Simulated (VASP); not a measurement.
# TeAs (R-3m) in VASP: notebook

TeAs is run at these levels: PBEsol; tasks: single point.

Program: VASP 6.6.1. These are calculated values, not measurements. Logs are shortened: lines on timing, memory, paths and dates and some standing lists are left out, and cuts for length are marked.

### Step 1. The cell of the first run

The structure is trigonal, space group R-3m (No. 166). The conventional cell has a = 4.431 Å, b = 4.431 Å, c = 9.225 Å, α = 90.00°, β = 90.00°, γ = 120.00°. Within 4.0 Å of Te (site symmetry -3m) lie 6 As at 2.98 Å and 6 Te at 4.00 Å. Within 4.0 Å of As (site symmetry -3m) lie 6 Te at 2.98 Å and 6 As at 4.00 Å.

### Step 2. Single point, PBEsol

INCAR reads:

```
SYSTEM = TeAs
PREC = Accurate ; ENCUT = 520
EDIFF = 1E-6 ; ISMEAR = 0
SIGMA = 0.15 ; LREAL = .False.
LASPH = .True. ; NELM = 80
ALGO = Normal ; ISIF = 2
LWAVE = .False. ; LCHARG = .True.
GGA = PS ; LELF = .True.
LVHAR = .True. ; NBANDS = 12
```

KPOINTS reads:

```
regular mesh
0
Gamma
  16 16 16
  0 0 0
```

POSCAR reads:

```
TeAs
1.0
   -0.3132868689      2.8195818198      2.8195818198
    2.8195818198     -0.3132868689      2.8195818198
    2.8195818198      2.8195818198     -0.3132868689
Te As
1 1
Direct
    0.5000000000      0.5000000000      0.5000000000
    0.0000000000      0.0000000000      0.0000000000
```

Potentials or basis: VASP PAW PBE potentials, release 64 (Te, As).

Started as:

```bash
$ cat potpaw_PBE.64/Te/POTCAR potpaw_PBE.64/As/POTCAR > POTCAR
$ mpirun -np 1 vasp_std > vasp.out
```

OUTCAR:

```text
SYSTEM = TeAs
   PREC = Accurate
   ENCUT = 520
   EDIFF = 1E-6
   ISMEAR = 0
   LREAL = .False.
   LASPH = .True.
   NELM = 80
   ISIF = 2
   GGA = PS

 ion  position               nearest neighbor table
   1  0.500  0.500  0.500-   2 2.98   2 2.98   2 2.98   2 2.98   2 2.98   2 2.98
   2  0.000  0.000  0.000-   1 2.98   1 2.98   1 2.98   1 2.98   1 2.98   1 2.98

  LATTYP: Found a trigonal (rhomboedric) cell.
 ALAT       =     3.9997789863
 COS(alpha) =     0.3865030675

  Lattice vectors:

 A1 = (  -0.3132868689,   2.8195818198,   2.8195818198)
 A2 = (   2.8195818198,  -0.3132868689,   2.8195818198)
 A3 = (   2.8195818198,   2.8195818198,  -0.3132868689)

Analysis of symmetry for initial positions (statically):
=====================================================================
 Subroutine PRICEL returns:
 Original cell was already a primitive cell.

 Routine SETGRP: Setting up the symmetry group for a
 trigonal (rhombohedral) supercell.

 Subroutine GETGRP returns: Found 12 space group operations
 (whereof 12 operations were pure point group operations)
 out of a pool of 12 trial point group operations.

The static configuration has the point symmetry D_3d.

Analysis of symmetry for dynamics (positions and initial velocities):
=====================================================================
 Subroutine PRICEL returns:
 Original cell was already a primitive cell.

 Routine SETGRP: Setting up the symmetry group for a
 trigonal (rhombohedral) supercell.

 Subroutine GETGRP returns: Found 12 space group operations
 (whereof 12 operations were pure point group operations)
 out of a pool of 12 trial point group operations.

The dynamic configuration has the point symmetry D_3d.

 Subroutine INISYM returns: Found 12 space group operations
 (whereof 12 operations are pure point group operations),
 and found     1 'primitive' translations

----------------------------------------------------------------------------------------

                                     Primitive cell

  volume of cell :      52.2728

  direct lattice vectors                    reciprocal lattice vectors
    -0.313286869  2.819581820  2.819581820    -0.150210009  0.168986261  0.168986261
     2.819581820 -0.313286869  2.819581820     0.168986261 -0.150210009  0.168986261
     2.819581820  2.819581820 -0.313286869     0.168986261  0.168986261 -0.150210009

  length of vectors
     3.999778986  3.999778986  3.999778986     0.282268949  0.282268949  0.282268949

  position of ions in fractional coordinates (direct lattice)
     0.500000000  0.500000000  0.500000000
     0.000000000  0.000000000  0.000000000

  ion indices of the primitive-cell ions
   primitive index   ion index
                 1           1
                 2           2

----------------------------------------------------------------------------------------

 KPOINTS: regular mesh

Automatic generation of k-mesh.
 Grid dimensions read from file:
 generate k-points for:   16   16   16

 Generating k-lattice:

  Cartesian coordinates                     Fractional coordinates (reciprocal lattice)
    -0.009388126  0.010561641  0.010561641     0.062500000  0.000000000  0.000000000
     0.010561641 -0.009388126  0.010561641     0.000000000  0.062500000  0.000000000
     0.010561641  0.010561641 -0.009388126     0.000000000  0.000000000  0.062500000

  Length of vectors
     0.017641809  0.017641809  0.017641809

  Shift w.r.t. Gamma in fractional coordinates (k-lattice)
     0.000000000  0.000000000  0.000000000

 Subroutine IBZKPT returns following result:
 ===========================================

 Found    417 irreducible k-points:

 Following reciprocal coordinates:
            Coordinates               Weight
  0.000000  0.000000  0.000000      1.000000
  0.062500  0.000000  0.000000      6.000000
  0.125000  0.000000  0.000000      6.000000
  0.187500  0.000000  0.000000      6.000000
  0.250000  0.000000  0.000000      6.000000
  0.312500  0.000000 -0.000000      6.000000
[... 16 lines left out ...]
 -0.125000  0.062500 -0.000000     12.000000
 -0.062500  0.062500  0.000000      6.000000
 [... further k-points ...]
   k-points           NKPTS =    417   k-points in BZ     NKDIM =    417   number of bands    NBANDS=     12
   number of dos      NEDOS =    301   number of ions     NIONS =      2
   total plane-waves  NPLWV =  27000
   dimension x,y,z NGX =    30 NGY =   30 NGZ =   30
   dimension x,y,z NGXF=    60 NGYF=   60 NGZF=   60
   ions per type =               1   1
   NGX,Y,Z   is equivalent  to a cutoff of  12.47, 12.47, 12.47 a.u.
   NGXF,Y,Z  is equivalent  to a cutoff of  24.94, 24.94, 24.94 a.u.
 SYSTEM =  TeAs
   PREC   = accura    normal or accurate (medium, high low for compatibility)
   ISTART =      0    job   : 0-new  1-cont  2-samecut
   ICHARG =      2    charge: 1-file 2-atom 10-const
   ISPIN  =      1    spin polarized calculation?
   LNONCOLLINEAR =      F non collinear calculations
   LSORBIT =      F    spin-orbit coupling
   LASPH  =      T    aspherical Exc in radial PAW
   ENCUT  =  520.0 eV  38.22 Ry    6.18 a.u.   7.44  7.44  7.44*2*pi/ulx,y,z
   NELM   =     80;   NELMIN=  2; NELMDL= -5     # of ELM steps
   EDIFF  = 0.1E-05   stopping-criterion for ELM
   LREAL  =      F    real-space projection
   EDIFFG = 0.1E-04   stopping-criterion for IOM
   NSW    =      0    number of steps for IOM
   IBRION =     -1    ionic relax: 0-MD 1-quasi-New 2-CG
   NFREE  =      0    steps in history (QN), initial steepest desc. (CG)
   ISIF   =      2    stress and relaxation
   ISYM   =      2    0-nonsym 1-usesym 2-fastsym
   POTIM  = 0.5000    time-step for ionic-motion
   TEBEG  =    0.0;   TEEND  =   0.0 temperature during run
   PSTRESS=    0.0 pullay stress
   NELECT =      11.0000    total number of electrons
   NUPDOWN=      -1.0000    fix difference up-down
   EMIN   =  10.00;   EMAX   =-10.00  energy-range for DOS
   EFERMI =   0.00;   METHOD = LEGACY
   ISMEAR =     0;   SIGMA  =   0.15  broadening in eV -4-tet -1-fermi 0-gaus
   EFERMI_NEDOS =   21; number of points for ismear=-14 and -15
   IALGO  =     38    algorithm
   IMIX   =      4    mixing-type and parameters
     AMIX     =   0.40;   BMIX     =  1.00
     AMIX_MAG =   1.60;   BMIX_MAG =  1.00
  volume/ion in A,a.u.               =      26.14       176.38
  Fermi-wavevector in a.u.,A,eV,Ry     =   0.973749  1.840120 12.900881  0.948188
  Thomas-Fermi vector in A             =   2.104154
   LORBIT       =      0    0 simple, 1 ext, 2 COOP (PROOUT), +10 PAW based schemes
   GGA     = PS    functional components
   LHFCALC =     F    Hartree Fock is set to
   AEXX    =    0.0000 exact exchange contribution
   IVDW    =     0    specifies the selected vdW correction
   LEPSILON=     F    determine dielectric tensor
   LRPA    =     F    only Hartree local field effects (RPA)
 non-spin polarized calculation
 Gauss-broadening in eV      SIGMA  =   0.15
  energy-cutoff  :      520.00
  volume of cell :       52.27
 maximum number of plane-waves:      1424
 NGX is ok and might be reduce to    30
   NGX = 15   NGY = 15   NGZ = 15

 number of electron      10.9999999 magnetization

 Free energy of the ion-electron system (eV)
  ---------------------------------------------------
  ext. energy  EPLUGINS =         0.00000000
  ---------------------------------------------------
  free energy    TOTEN  =        -8.42847643 eV

  energy without entropy =       -8.41504598  energy(sigma->0) =       -8.42176120

 E-fermi :   6.1615     XC(G=0):  -9.9384

 val. band max:        6.1585936215   @ k =  -0.3750   0.0625  -0.0000
 cond. band min:       6.1656309629   @ k =   0.4375   0.3750   0.3750
 fundamental gap:      0.0070373414
 Fermi energy:         6.1614896338

 k-point     1 :       0.0000    0.0000    0.0000
  band No.  band energies     occupation
      1      -7.9142      2.00000
      2      -0.9871      2.00000
      3       3.2359      2.00000
      4       3.2359      2.00000
      5       4.7544      2.00000
      6       8.1794      0.00000
      7       8.9547      0.00000
      8       8.9547      0.00000
      9      10.5266      0.00000
     10      10.5266      0.00000
     11      13.2359      0.00000
     12      13.4657      0.00000

 k-point     2 :       0.0625    0.0000    0.0000
  band No.  band energies     occupation
      1      -7.8738      2.00000
      2      -1.1329      2.00000
      3       3.2572      2.00000
      4       3.3300      2.00000
      5       4.7255      2.00000
      6       8.0401      0.00000
      7       8.7560      0.00000
      8       8.8294      0.00000
      9      10.5953      0.00000
     10      10.6508      0.00000
     11      13.1719      0.00000
     12      13.6603      0.00000

 k-point     3 :       0.1250    0.0000    0.0000
  band No.  band energies     occupation
      1      -7.7528      2.00000
      2      -1.5282      2.00000
      3       3.3220      2.00000
      4       3.5725      2.00000
      5       4.6613      2.00000
      6       7.6761      0.00000
      7       8.2659      0.00000
      8       8.5100      0.00000
      9      10.8004      0.00000
     10      10.9674      0.00000
     11      13.1707      0.00000
     12      14.1876      0.00000

 k-point     4 :       0.1875    0.0000    0.0000
  band No.  band energies     occupation
      1      -7.5522      2.00000
      2      -2.0874      2.00000
      3       3.4325      2.00000
      4       3.8775      2.00000
      5       4.6187      2.00000
      6       7.1929      0.00000
      7       7.6507      0.00000
      8       8.0954      0.00000
      9      11.1387      0.00000
     10      11.3477      0.00000
     11      13.4504      0.00000
     12      14.9388      0.00000

 k-point     5 :       0.2500    0.0000    0.0000
  band No.  band energies     occupation
      1      -7.2739      2.00000
      2      -2.7345      2.00000
      3       3.5920      2.00000
      4       4.1389      2.00000
      5       4.6849      2.00000
      6       6.6770      0.00000
      7       7.0105      0.00000
      8       7.6549      0.00000
      9      11.6054      0.00000
     10      11.7129      0.00000
     11      14.0738      0.00000
     12      15.7824      0.00000
[... 228 lines left out ...]
      1      -7.1437      2.00000
      2      -2.9815      2.00000
      3       3.0504      2.00000
      4       4.4878      2.00000
      5       5.0935      2.00000
      6       6.1933      0.76404
      7       6.8338      0.00000
      8       7.9143      0.00000
      9      11.7001      0.00000
     10      12.3999      0.00000
     11      14.2521      0.00000
     12      15.7218      0.00000

 k-point    22 :      -0.1875    0.0625    0.0000
  band No.  band energies     occupation
      1      -7.4434      2.00000
      2      -2.3520      2.00000
      3       3.0302      2.00000
      4       4.3098      2.00000
      5       4.7927      2.00000
      6       6.7496      0.00000
      7       7.3347      0.00000
      8       8.3951      0.00000
      9      11.3061      0.00000
     10      11.7600      0.00000
     11      13.7526      0.00000
     12      14.8229      0.00000

 k-point    23 :      -0.1250    0.0625   -0.0000
  band No.  band energies     occupation
      1      -7.6663      2.00000
      2      -1.7941      2.00000
      3       3.0669      2.00000
      4       3.9891      2.00000
      5       4.6859      2.00000
      6       7.2999      0.00000
      7       7.8717      0.00000
      8       8.7637      0.00000
      9      10.9797      0.00000
     10      11.2075      0.00000
     11      13.5024      0.00000
     12      14.0764      0.00000

 k-point    24 :      -0.0625    0.0625    0.0000
  band No.  band energies     occupation
      1      -7.8101      2.00000
      2      -1.3651      2.00000
      3       3.1501      2.00000
      4       3.6212      2.00000
      5       4.6935      2.00000
      6       7.7779      0.00000
      7       8.3966      0.00000
      8       8.8960      0.00000
      9      10.7342      0.00000
     10      10.8160      0.00000
     11      13.3741      0.00000
     12      13.6987      0.00000

 [... further k-points ...]

------------------------ aborting loop because EDIFF is reached ----------------------------------------

  FORCE on cell =-STRESS in cart. coord.  units (eV):
  Direction    XX          YY          ZZ          XY          YZ          ZX
  --------------------------------------------------------------------------------------
  -------------------------------------------------------------------------------------
  Total       -1.1867226     -1.1867226     -1.1867226      0.3338043      0.3338043      0.3338043
  in kB      -36.3734323    -36.3734323    -36.3734323     10.2312101     10.2312101     10.2312101
  external PRESSURE =     -36.3734323 kB  Pullay stress =       0.0000000 kB

 VOLUME and BASIS-vectors are now :
 -----------------------------------------------------------------------------
  energy-cutoff  :      520.00
  volume of cell :       52.27
      direct lattice vectors                 reciprocal lattice vectors
    -0.313286869  2.819581820  2.819581820    -0.150210009  0.168986261  0.168986261
     2.819581820 -0.313286869  2.819581820     0.168986261 -0.150210009  0.168986261
     2.819581820  2.819581820 -0.313286869     0.168986261  0.168986261 -0.150210009

 POSITION                                       TOTAL-FORCE (eV/Angst)
 -----------------------------------------------------------------------------------
      2.66294      2.66294      2.66294        -0.000000      0.000000      0.000000
      0.00000      0.00000      0.00000         0.000000     -0.000000     -0.000000
 -----------------------------------------------------------------------------------
    total drift:                               -0.000000     -0.000000      0.000000

  FREE ENERGIE OF THE ION-ELECTRON SYSTEM (eV)
  ---------------------------------------------------
  free  energy   TOTEN  =        -8.4284764257 eV

  energy  without entropy=       -8.4150459759  energy(sigma->0) =       -8.42176120
```

Run time: 2.8 min. Hardware: 1 thread of Intel Xeon Platinum 8375C at 2.90GHz (Ice Lake), shared host; peak memory 0.41 GiB.

Results:

```
Free energy            : -8.4285 eV
Pressure               : -3.6 GPa
Band gap on the k mesh : zero (an odd number of electrons rules out a gap without spin polarisation)
```

Stress tensor (GPa, compression positive):
```
-3.64  1.02  1.02
 1.02 -3.64  1.02
 1.02  1.02 -3.64
```

Caveat: the cell stands under tension; the PAW data sets were made with another functional, which shifts forces and pressure a little; spin-orbit coupling is left out, which moves the levels of the heavy elements.

(Part 1 of 2 ends here.)
